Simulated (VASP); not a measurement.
Set up this calculation in VASP 6.6.1, as the native input.

```yaml
Task: single point
Functional: r2SCAN
Potentials_or_basis: VASP PAW PBE potentials, release 64 (Bi_d, Pd)
Cutoff: 520 eV
k_mesh: 6 × 6 × 6
Occupations: methfessel-paxton, width 0.1 eV
Spin: no spin polarisation
Dipole_correction: no
Further_INCAR_settings: ALGO = Normal; EDIFF = 1e-07; NBANDS = 30
```

Crystal: BiPd3.

```xyz
4
Lattice="0.0000 3.2644 3.2644 3.2644 0.0000 3.2644 3.2644 3.2644 0.0000" Properties=species:S:1:pos:R:3 pbc="T T T"
Bi    3.2644    3.2644    3.2644
Pd    4.8966    4.8966    4.8966
Pd    1.6322    1.6322    1.6322
Pd    0.0000    0.0000    0.0000
```

The cell comes from a database or a generator and needn't be the stable form of this composition.

These files were run (other wordings do the same):

POSCAR

```
BiPd3
1.0
    0.0000000000      3.2644200099      3.2644200099
    3.2644200099      0.0000000000      3.2644200099
    3.2644200099      3.2644200099      0.0000000000
Bi Pd
1 3
Direct
    0.5000000000      0.5000000000      0.5000000000
    0.7500000000      0.7500000000      0.7500000000
    0.2500000000      0.2500000000      0.2500000000
    0.0000000000      0.0000000000      0.0000000000
```

INCAR.step1

```
PREC = Accurate ; ENCUT = 520
ISMEAR = 1 ; SIGMA = 0.1
LREAL = False ; LASPH = True
NELM = 80 ; NBANDS = 30
GGA = PE ; ALGO = Normal
EDIFF = 1E-4 ; LWAVE = True
LCHARG = False
```

INCAR.step2

```
PREC = Accurate ; ENCUT = 520
EDIFF = 1E-7 ; ISMEAR = 1
SIGMA = 0.1 ; LREAL = False
LASPH = True ; NELM = 80
ALGO = Normal ; ISIF = 2
LWAVE = False ; LCHARG = False
METAGGA = R2SCAN ; LMIXTAU = True
NBANDS = 30 ; ISTART = 1
```

KPOINTS

```
regular mesh
0
Gamma
  6 6 6
```

Potentials or basis: VASP PAW PBE potentials, release 64 (Bi_d, Pd).

Command:

```sh
$ cat potpaw_PBE.64/Bi_d/POTCAR potpaw_PBE.64/Pd/POTCAR > POTCAR
$ cp INCAR.step1 INCAR
$ mpirun -np 1 vasp_std > vasp.out
$ cp INCAR.step2 INCAR
$ mpirun -np 1 vasp_std > vasp.out
```

It gave:

```yaml
Pressure: 0.6 GPa
Band_gap_on_the_k_mesh: none (metal or under the smearing width)
```

Caveat: the PAW data sets were made with another functional, which shifts forces and pressure a little; spin-orbit coupling is left out, which moves the levels of the heavy elements.

Run time: 110 s on 1 thread of Intel(R) Xeon(R) Platinum 8559C (Emerald Rapids) (shared host), peak memory 0.22 GiB.
